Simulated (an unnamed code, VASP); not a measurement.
# Ge (Germanium) in two plane-wave programs, part 4 of 4

Wanted: the spread between two codes on one cell, functional and k mesh. Of the first pair: The structure shown is the start of the unnamed-code relaxation below; VASP solves that cell, so the two are compared at the walk's first step.

VASP 6.6.1 and the unnamed code.

So far. Step 3 (VASP: single point, r2SCAN, start cell, pair 1): The run ends at a pressure of 0.59 GPa, with forces up to 0.086 eV/Å.

**6. VASP: single point, r2SCAN, cell relaxed in part, pair 2**

Level of this step: r2SCAN; plane waves and PAW (Ge_d) (VASP).

The same cell, functional, mesh and smearing now go to VASP, with its own data sets.

Input file INCAR:

```
SYSTEM = Ge
PREC = Accurate
ENCUT = 550
EDIFF = 1E-06
NELM = 120
ISMEAR = 0
SIGMA = 0.02
LREAL = .FALSE.
ALGO = Normal
METAGGA = R2SCAN
LASPH = .TRUE.
NBANDS = 20
LORBIT = 11
LWAVE = .FALSE.
LCHARG = .FALSE.
ISIF = 2
ISYM = 2
GGA_COMPAT = .FALSE.
EFERMI = MIDGAP
LMIXTAU = .TRUE.
KPAR = 2
```

Input file POSCAR:

```
Ge
1.0
   -0.0145133289      2.8230648659      2.8465907751
    2.8230648659     -0.0145133289      2.8465907751
    2.8085515370      2.8085515370      0.0000000000
Ge
2
Direct
    0.4993578918      0.4993578918      0.5006135936
    0.7506421082      0.7506421082      0.7493864064
```

Input file KPOINTS:

```
Points of the shifted mesh
1728
Reciprocal
 0.0416666667  0.0416666667  0.0416666667 1
 0.0416666667  0.0416666667  0.1250000000 1
 0.0416666667  0.0416666667  0.2083333333 1
 0.0416666667  0.0416666667  0.2916666667 1
 0.0416666667  0.0416666667  0.3750000000 1
 0.0416666667  0.0416666667  0.4583333333 1
 0.0416666667  0.0416666667  0.5416666667 1
 0.0416666667  0.0416666667  0.6250000000 1
 0.0416666667  0.0416666667  0.7083333333 1
 0.0416666667  0.0416666667  0.7916666667 1
 0.0416666667  0.0416666667  0.8750000000 1
 0.0416666667  0.0416666667  0.9583333333 1
 0.0416666667  0.1250000000  0.0416666667 1
 0.0416666667  0.1250000000  0.1250000000 1
 0.0416666667  0.1250000000  0.2083333333 1
 0.0416666667  0.1250000000  0.2916666667 1
 0.0416666667  0.1250000000  0.3750000000 1
 0.0416666667  0.1250000000  0.4583333333 1
 0.0416666667  0.1250000000  0.5416666667 1
 0.0416666667  0.1250000000  0.6250000000 1
 0.0416666667  0.1250000000  0.7083333333 1
 0.0416666667  0.1250000000  0.7916666667 1
 0.0416666667  0.1250000000  0.8750000000 1
 0.0416666667  0.1250000000  0.9583333333 1
 0.0416666667  0.2083333333  0.0416666667 1
 0.0416666667  0.2083333333  0.1250000000 1
 0.0416666667  0.2083333333  0.2083333333 1
 0.0416666667  0.2083333333  0.2916666667 1
 0.0416666667  0.2083333333  0.3750000000 1
 0.0416666667  0.2083333333  0.4583333333 1
 0.0416666667  0.2083333333  0.5416666667 1
 0.0416666667  0.2083333333  0.6250000000 1
 0.0416666667  0.2083333333  0.7083333333 1
 0.0416666667  0.2083333333  0.7916666667 1
 0.0416666667  0.2083333333  0.8750000000 1
 0.0416666667  0.2083333333  0.9583333333 1
 0.0416666667  0.2916666667  0.0416666667 1
 0.0416666667  0.2916666667  0.1250000000 1
 0.0416666667  0.2916666667  0.2083333333 1
 0.0416666667  0.2916666667  0.2916666667 1
 0.0416666667  0.2916666667  0.3750000000 1
 0.0416666667  0.2916666667  0.4583333333 1
 0.0416666667  0.2916666667  0.5416666667 1
 0.0416666667  0.2916666667  0.6250000000 1
 0.0416666667  0.2916666667  0.7083333333 1
 0.0416666667  0.2916666667  0.7916666667 1
 0.0416666667  0.2916666667  0.8750000000 1
 0.0416666667  0.2916666667  0.9583333333 1
 0.0416666667  0.3750000000  0.0416666667 1
 0.0416666667  0.3750000000  0.1250000000 1
 0.0416666667  0.3750000000  0.2083333333 1
 0.0416666667  0.3750000000  0.2916666667 1
 0.0416666667  0.3750000000  0.3750000000 1
 0.0416666667  0.3750000000  0.4583333333 1
 0.0416666667  0.3750000000  0.5416666667 1
 0.0416666667  0.3750000000  0.6250000000 1
 0.0416666667  0.3750000000  0.7083333333 1
 0.0416666667  0.3750000000  0.7916666667 1
 0.0416666667  0.3750000000  0.8750000000 1
 0.0416666667  0.3750000000  0.9583333333 1
 0.0416666667  0.4583333333  0.0416666667 1
 0.0416666667  0.4583333333  0.1250000000 1
 0.0416666667  0.4583333333  0.2083333333 1
 0.0416666667  0.4583333333  0.2916666667 1
 0.0416666667  0.4583333333  0.3750000000 1
 0.0416666667  0.4583333333  0.4583333333 1
 0.0416666667  0.4583333333  0.5416666667 1
 0.0416666667  0.4583333333  0.6250000000 1
 0.0416666667  0.4583333333  0.7083333333 1
 0.0416666667  0.4583333333  0.7916666667 1
 0.0416666667  0.4583333333  0.8750000000 1
 0.0416666667  0.4583333333  0.9583333333 1
 0.0416666667  0.5416666667  0.0416666667 1
 0.0416666667  0.5416666667  0.1250000000 1
 0.0416666667  0.5416666667  0.2083333333 1
 0.0416666667  0.5416666667  0.2916666667 1
 0.0416666667  0.5416666667  0.3750000000 1
 0.0416666667  0.5416666667  0.4583333333 1
 0.0416666667  0.5416666667  0.5416666667 1
 0.0416666667  0.5416666667  0.6250000000 1
 0.0416666667  0.5416666667  0.7083333333 1
 0.0416666667  0.5416666667  0.7916666667 1
 0.0416666667  0.5416666667  0.8750000000 1
 0.0416666667  0.5416666667  0.9583333333 1
 0.0416666667  0.6250000000  0.0416666667 1
 0.0416666667  0.6250000000  0.1250000000 1
 0.0416666667  0.6250000000  0.2083333333 1
 0.0416666667  0.6250000000  0.2916666667 1
 0.0416666667  0.6250000000  0.3750000000 1
 0.0416666667  0.6250000000  0.4583333333 1
 0.0416666667  0.6250000000  0.5416666667 1
 0.0416666667  0.6250000000  0.6250000000 1
 0.0416666667  0.6250000000  0.7083333333 1
 0.0416666667  0.6250000000  0.7916666667 1
 0.0416666667  0.6250000000  0.8750000000 1
 0.0416666667  0.6250000000  0.9583333333 1
 0.0416666667  0.7083333333  0.0416666667 1
 0.0416666667  0.7083333333  0.1250000000 1
 0.0416666667  0.7083333333  0.2083333333 1
 0.0416666667  0.7083333333  0.2916666667 1
 0.0416666667  0.7083333333  0.3750000000 1
 0.0416666667  0.7083333333  0.4583333333 1
 0.0416666667  0.7083333333  0.5416666667 1
 0.0416666667  0.7083333333  0.6250000000 1
 0.0416666667  0.7083333333  0.7083333333 1
 0.0416666667  0.7083333333  0.7916666667 1
 0.0416666667  0.7083333333  0.8750000000 1
 0.0416666667  0.7083333333  0.9583333333 1
 0.0416666667  0.7916666667  0.0416666667 1
 0.0416666667  0.7916666667  0.1250000000 1
 0.0416666667  0.7916666667  0.2083333333 1
 0.0416666667  0.7916666667  0.2916666667 1
[... 1390 lines left out ...]
 0.8750000000  0.4583333333  0.1250000000 1
 0.8750000000  0.4583333333  0.2083333333 1
 0.8750000000  0.4583333333  0.2916666667 1
 0.8750000000  0.4583333333  0.3750000000 1
 0.8750000000  0.4583333333  0.4583333333 1
 0.8750000000  0.4583333333  0.5416666667 1
 0.8750000000  0.4583333333  0.6250000000 1
 0.8750000000  0.4583333333  0.7083333333 1
 0.8750000000  0.4583333333  0.7916666667 1
 0.8750000000  0.4583333333  0.8750000000 1
 0.8750000000  0.4583333333  0.9583333333 1
 0.8750000000  0.5416666667  0.0416666667 1
 0.8750000000  0.5416666667  0.1250000000 1
 0.8750000000  0.5416666667  0.2083333333 1
 0.8750000000  0.5416666667  0.2916666667 1
 0.8750000000  0.5416666667  0.3750000000 1
 0.8750000000  0.5416666667  0.4583333333 1
 0.8750000000  0.5416666667  0.5416666667 1
 0.8750000000  0.5416666667  0.6250000000 1
 0.8750000000  0.5416666667  0.7083333333 1
 0.8750000000  0.5416666667  0.7916666667 1
 0.8750000000  0.5416666667  0.8750000000 1
 0.8750000000  0.5416666667  0.9583333333 1
 0.8750000000  0.6250000000  0.0416666667 1
 0.8750000000  0.6250000000  0.1250000000 1
 0.8750000000  0.6250000000  0.2083333333 1
 0.8750000000  0.6250000000  0.2916666667 1
 0.8750000000  0.6250000000  0.3750000000 1
 0.8750000000  0.6250000000  0.4583333333 1
 0.8750000000  0.6250000000  0.5416666667 1
 0.8750000000  0.6250000000  0.6250000000 1
 0.8750000000  0.6250000000  0.7083333333 1
 0.8750000000  0.6250000000  0.7916666667 1
 0.8750000000  0.6250000000  0.8750000000 1
 0.8750000000  0.6250000000  0.9583333333 1
 0.8750000000  0.7083333333  0.0416666667 1
 0.8750000000  0.7083333333  0.1250000000 1
 0.8750000000  0.7083333333  0.2083333333 1
 0.8750000000  0.7083333333  0.2916666667 1
 0.8750000000  0.7083333333  0.3750000000 1
 0.8750000000  0.7083333333  0.4583333333 1
 0.8750000000  0.7083333333  0.5416666667 1
 0.8750000000  0.7083333333  0.6250000000 1
 0.8750000000  0.7083333333  0.7083333333 1
 0.8750000000  0.7083333333  0.7916666667 1
 0.8750000000  0.7083333333  0.8750000000 1
 0.8750000000  0.7083333333  0.9583333333 1
 0.8750000000  0.7916666667  0.0416666667 1
 0.8750000000  0.7916666667  0.1250000000 1
 0.8750000000  0.7916666667  0.2083333333 1
 0.8750000000  0.7916666667  0.2916666667 1
 0.8750000000  0.7916666667  0.3750000000 1
 0.8750000000  0.7916666667  0.4583333333 1
 0.8750000000  0.7916666667  0.5416666667 1
 0.8750000000  0.7916666667  0.6250000000 1
 0.8750000000  0.7916666667  0.7083333333 1
 0.8750000000  0.7916666667  0.7916666667 1
 0.8750000000  0.7916666667  0.8750000000 1
 0.8750000000  0.7916666667  0.9583333333 1
 0.8750000000  0.8750000000  0.0416666667 1
 0.8750000000  0.8750000000  0.1250000000 1
 0.8750000000  0.8750000000  0.2083333333 1
 0.8750000000  0.8750000000  0.2916666667 1
 0.8750000000  0.8750000000  0.3750000000 1
 0.8750000000  0.8750000000  0.4583333333 1
 0.8750000000  0.8750000000  0.5416666667 1
 0.8750000000  0.8750000000  0.6250000000 1
 0.8750000000  0.8750000000  0.7083333333 1
 0.8750000000  0.8750000000  0.7916666667 1
 0.8750000000  0.8750000000  0.8750000000 1
 0.8750000000  0.8750000000  0.9583333333 1
 0.8750000000  0.9583333333  0.0416666667 1
 0.8750000000  0.9583333333  0.1250000000 1
 0.8750000000  0.9583333333  0.2083333333 1
 0.8750000000  0.9583333333  0.2916666667 1
 0.8750000000  0.9583333333  0.3750000000 1
 0.8750000000  0.9583333333  0.4583333333 1
 0.8750000000  0.9583333333  0.5416666667 1
 0.8750000000  0.9583333333  0.6250000000 1
 0.8750000000  0.9583333333  0.7083333333 1
 0.8750000000  0.9583333333  0.7916666667 1
 0.8750000000  0.9583333333  0.8750000000 1
 0.8750000000  0.9583333333  0.9583333333 1
 0.9583333333  0.0416666667  0.0416666667 1
 0.9583333333  0.0416666667  0.1250000000 1
 0.9583333333  0.0416666667  0.2083333333 1
 0.9583333333  0.0416666667  0.2916666667 1
 0.9583333333  0.0416666667  0.3750000000 1
 0.9583333333  0.0416666667  0.4583333333 1
 0.9583333333  0.0416666667  0.5416666667 1
 0.9583333333  0.0416666667  0.6250000000 1
 0.9583333333  0.0416666667  0.7083333333 1
 0.9583333333  0.0416666667  0.7916666667 1
 0.9583333333  0.0416666667  0.8750000000 1
 0.9583333333  0.0416666667  0.9583333333 1
 0.9583333333  0.1250000000  0.0416666667 1
 0.9583333333  0.1250000000  0.1250000000 1
 0.9583333333  0.1250000000  0.2083333333 1
 0.9583333333  0.1250000000  0.2916666667 1
 0.9583333333  0.1250000000  0.3750000000 1
 0.9583333333  0.1250000000  0.4583333333 1
 0.9583333333  0.1250000000  0.5416666667 1
 0.9583333333  0.1250000000  0.6250000000 1
 0.9583333333  0.1250000000  0.7083333333 1
 0.9583333333  0.1250000000  0.7916666667 1
 0.9583333333  0.1250000000  0.8750000000 1
 0.9583333333  0.1250000000  0.9583333333 1
 0.9583333333  0.2083333333  0.0416666667 1
 0.9583333333  0.2083333333  0.1250000000 1
 0.9583333333  0.2083333333  0.2083333333 1
 0.9583333333  0.2083333333  0.2916666667 1
 0.9583333333  0.2083333333  0.3750000000 1
 0.9583333333  0.2083333333  0.4583333333 1
 0.9583333333  0.2083333333  0.5416666667 1
 0.9583333333  0.2083333333  0.6250000000 1
 0.9583333333  0.2083333333  0.7083333333 1
 0.9583333333  0.2083333333  0.7916666667 1
 0.9583333333  0.2083333333  0.8750000000 1
 0.9583333333  0.2083333333  0.9583333333 1
 0.9583333333  0.2916666667  0.0416666667 1
 0.9583333333  0.2916666667  0.1250000000 1
 0.9583333333  0.2916666667  0.2083333333 1
 0.9583333333  0.2916666667  0.2916666667 1
 0.9583333333  0.2916666667  0.3750000000 1
 0.9583333333  0.2916666667  0.4583333333 1
 0.9583333333  0.2916666667  0.5416666667 1
 0.9583333333  0.2916666667  0.6250000000 1
 0.9583333333  0.2916666667  0.7083333333 1
 0.9583333333  0.2916666667  0.7916666667 1
 0.9583333333  0.2916666667  0.8750000000 1
 0.9583333333  0.2916666667  0.9583333333 1
 0.9583333333  0.3750000000  0.0416666667 1
 0.9583333333  0.3750000000  0.1250000000 1
 0.9583333333  0.3750000000  0.2083333333 1
 0.9583333333  0.3750000000  0.2916666667 1
 0.9583333333  0.3750000000  0.3750000000 1
 0.9583333333  0.3750000000  0.4583333333 1
 0.9583333333  0.3750000000  0.5416666667 1
 0.9583333333  0.3750000000  0.6250000000 1
 0.9583333333  0.3750000000  0.7083333333 1
 0.9583333333  0.3750000000  0.7916666667 1
 0.9583333333  0.3750000000  0.8750000000 1
 0.9583333333  0.3750000000  0.9583333333 1
 0.9583333333  0.4583333333  0.0416666667 1
 0.9583333333  0.4583333333  0.1250000000 1
 0.9583333333  0.4583333333  0.2083333333 1
 0.9583333333  0.4583333333  0.2916666667 1
 0.9583333333  0.4583333333  0.3750000000 1
 0.9583333333  0.4583333333  0.4583333333 1
 0.9583333333  0.4583333333  0.5416666667 1
 0.9583333333  0.4583333333  0.6250000000 1
 0.9583333333  0.4583333333  0.7083333333 1
 0.9583333333  0.4583333333  0.7916666667 1
 0.9583333333  0.4583333333  0.8750000000 1
 0.9583333333  0.4583333333  0.9583333333 1
 0.9583333333  0.5416666667  0.0416666667 1
 0.9583333333  0.5416666667  0.1250000000 1
 0.9583333333  0.5416666667  0.2083333333 1
 0.9583333333  0.5416666667  0.2916666667 1
 0.9583333333  0.5416666667  0.3750000000 1
 0.9583333333  0.5416666667  0.4583333333 1
 0.9583333333  0.5416666667  0.5416666667 1
 0.9583333333  0.5416666667  0.6250000000 1
 0.9583333333  0.5416666667  0.7083333333 1
 0.9583333333  0.5416666667  0.7916666667 1
 0.9583333333  0.5416666667  0.8750000000 1
 0.9583333333  0.5416666667  0.9583333333 1
 0.9583333333  0.6250000000  0.0416666667 1
 0.9583333333  0.6250000000  0.1250000000 1
 0.9583333333  0.6250000000  0.2083333333 1
 0.9583333333  0.6250000000  0.2916666667 1
 0.9583333333  0.6250000000  0.3750000000 1
 0.9583333333  0.6250000000  0.4583333333 1
 0.9583333333  0.6250000000  0.5416666667 1
 0.9583333333  0.6250000000  0.6250000000 1
 0.9583333333  0.6250000000  0.7083333333 1
 0.9583333333  0.6250000000  0.7916666667 1
 0.9583333333  0.6250000000  0.8750000000 1
 0.9583333333  0.6250000000  0.9583333333 1
 0.9583333333  0.7083333333  0.0416666667 1
 0.9583333333  0.7083333333  0.1250000000 1
 0.9583333333  0.7083333333  0.2083333333 1
 0.9583333333  0.7083333333  0.2916666667 1
 0.9583333333  0.7083333333  0.3750000000 1
 0.9583333333  0.7083333333  0.4583333333 1
 0.9583333333  0.7083333333  0.5416666667 1
 0.9583333333  0.7083333333  0.6250000000 1
 0.9583333333  0.7083333333  0.7083333333 1
 0.9583333333  0.7083333333  0.7916666667 1
 0.9583333333  0.7083333333  0.8750000000 1
 0.9583333333  0.7083333333  0.9583333333 1
 0.9583333333  0.7916666667  0.0416666667 1
 0.9583333333  0.7916666667  0.1250000000 1
 0.9583333333  0.7916666667  0.2083333333 1
 0.9583333333  0.7916666667  0.2916666667 1
 0.9583333333  0.7916666667  0.3750000000 1
 0.9583333333  0.7916666667  0.4583333333 1
 0.9583333333  0.7916666667  0.5416666667 1
 0.9583333333  0.7916666667  0.6250000000 1
 0.9583333333  0.7916666667  0.7083333333 1
 0.9583333333  0.7916666667  0.7916666667 1
 0.9583333333  0.7916666667  0.8750000000 1
 0.9583333333  0.7916666667  0.9583333333 1
 0.9583333333  0.8750000000  0.0416666667 1
 0.9583333333  0.8750000000  0.1250000000 1
 0.9583333333  0.8750000000  0.2083333333 1
 0.9583333333  0.8750000000  0.2916666667 1
 0.9583333333  0.8750000000  0.3750000000 1
 0.9583333333  0.8750000000  0.4583333333 1
 0.9583333333  0.8750000000  0.5416666667 1
 0.9583333333  0.8750000000  0.6250000000 1
 0.9583333333  0.8750000000  0.7083333333 1
 0.9583333333  0.8750000000  0.7916666667 1
 0.9583333333  0.8750000000  0.8750000000 1
 0.9583333333  0.8750000000  0.9583333333 1
 0.9583333333  0.9583333333  0.0416666667 1
 0.9583333333  0.9583333333  0.1250000000 1
 0.9583333333  0.9583333333  0.2083333333 1
 0.9583333333  0.9583333333  0.2916666667 1
 0.9583333333  0.9583333333  0.3750000000 1
 0.9583333333  0.9583333333  0.4583333333 1
 0.9583333333  0.9583333333  0.5416666667 1
 0.9583333333  0.9583333333  0.6250000000 1
 0.9583333333  0.9583333333  0.7083333333 1
 0.9583333333  0.9583333333  0.7916666667 1
 0.9583333333  0.9583333333  0.8750000000 1
 0.9583333333  0.9583333333  0.9583333333 1
```

The projector-augmented-wave data sets are Ge_d (PBE family, release 64).

Launch:

```console
mpirun -np 2 vasp_std
```

The program printed:

```text
[banner, memory and clock lines left out]
running    2 mpi-ranks, on    1 nodes
[...]
[... a notice as in an earlier step ...]

 LDA part: xc-table for (None), standard interpolation
 POSCAR, INCAR and KPOINTS ok, starting setup
[...]
entering main loop
       N       E                     dE             d eps       ncg     rms          rms(c)
DAV:   1     0.173014357399E+03    0.17301E+03   -0.15784E+04 74300   0.406E+03
DAV:   2    -0.299433965967E+01   -0.17601E+03   -0.17121E+03 69248   0.632E+02
DAV:   3    -0.295388895096E+02   -0.26545E+02   -0.26341E+02 77852   0.153E+02
DAV:   4    -0.304215202031E+02   -0.88263E+00   -0.88192E+00 78372   0.326E+01
[...]
DAV:  15    -0.277434426447E+02   -0.64833E-05   -0.37414E-06 61436   0.155E-02    0.233E-03
DAV:  16    -0.277434510281E+02   -0.83834E-05   -0.18586E-06 56864   0.216E-02    0.433E-04
DAV:  17    -0.277434516709E+02   -0.64275E-06   -0.25235E-07 45832   0.571E-03
   1 F= -.27743452E+02 E0= -.27743452E+02  d E =-.736979E-59
```

From OUTCAR (step 6):

```text
  Total        0.2503352      0.2503352      0.0551724      0.1986154      0.0008830      0.0008831
  in kB        8.8398992      8.8398992      1.9482628      7.0135544      0.0311819      0.0311843
  external PRESSURE =       6.5426871 kB  Pullay stress =       0.0000000 kB

 POSITION                                       TOTAL-FORCE (eV/Angst)
 -----------------------------------------------------------------------------------
      2.80847      2.80847      2.84294         0.000722      0.000722     -0.000116
      4.21291      4.21291      4.27354        -0.000722     -0.000722      0.000116
 -----------------------------------------------------------------------------------
    total drift:                               -0.000000     -0.000000     -0.000000

  FREE ENERGIE OF THE ION-ELECTRON SYSTEM (eV)
  ---------------------------------------------------
  free  energy   TOTEN  =       -27.7434516709 eV

  energy  without entropy=      -27.7434516709  energy(sigma->0) =      -27.74345167

[... 1 part as in an earlier step ...]

[... 2 further parts left out ...]
[key lines of the parts left out:]
E-fermi :   4.9502
```

The run ends at a pressure of 0.65 GPa, with forces up to 0.0010 eV/Å.

**7. Differences**

What differs besides the data sets and the points named for the pairs above, as far as they apply: the cutoff is 500 eV in the unnamed code and 550 eV in VASP; the unnamed code's pressure holds a Pulay correction, VASP's none. Total energies have different zeros and are not compared.

Both answers:

| quantity | unnamed code | VASP | difference |
| --- | --- | --- | --- |
| pressure (GPa) | 0.47 | 0.65 | -0.18 |
| gap on the k mesh (eV) | 0.470 | 0.448 | +0.022 |

A gap on the mesh is an upper bound, since the band edges may lie between its points.

**8. Results**

```json
{"r.m.s. force difference (single point, r2SCAN, start cell, pair 1)": "1.1 meV/Å", "difference in gap on the k mesh (single point, r2SCAN, cell relaxed in part, pair 2)": "0.022 eV"}
```

In words: The difference in gap on the k mesh is 0.022 eV (single point, r2SCAN, cell relaxed in part, pair 2), within the 0.08 eV picked in this series as the mark of a large difference. How closely two codes agree says nothing of how well the functional describes the real material.

[Lines on the potential files, build, host, timing and source positions are cut from VASP's logs without a mark.]

[Logs are printed without paths, hosts, clocks, repeated set-up lines and the standing remarks that a program may print on its own settings, such as how far it seeks lower states.]

[Hosts, paths, dates, database ids (printed as entryN), source tags and the programs' standing remarks are cut or masked in the printed files.]

[VASP runs that did not converge can be left out without a line of their own.]
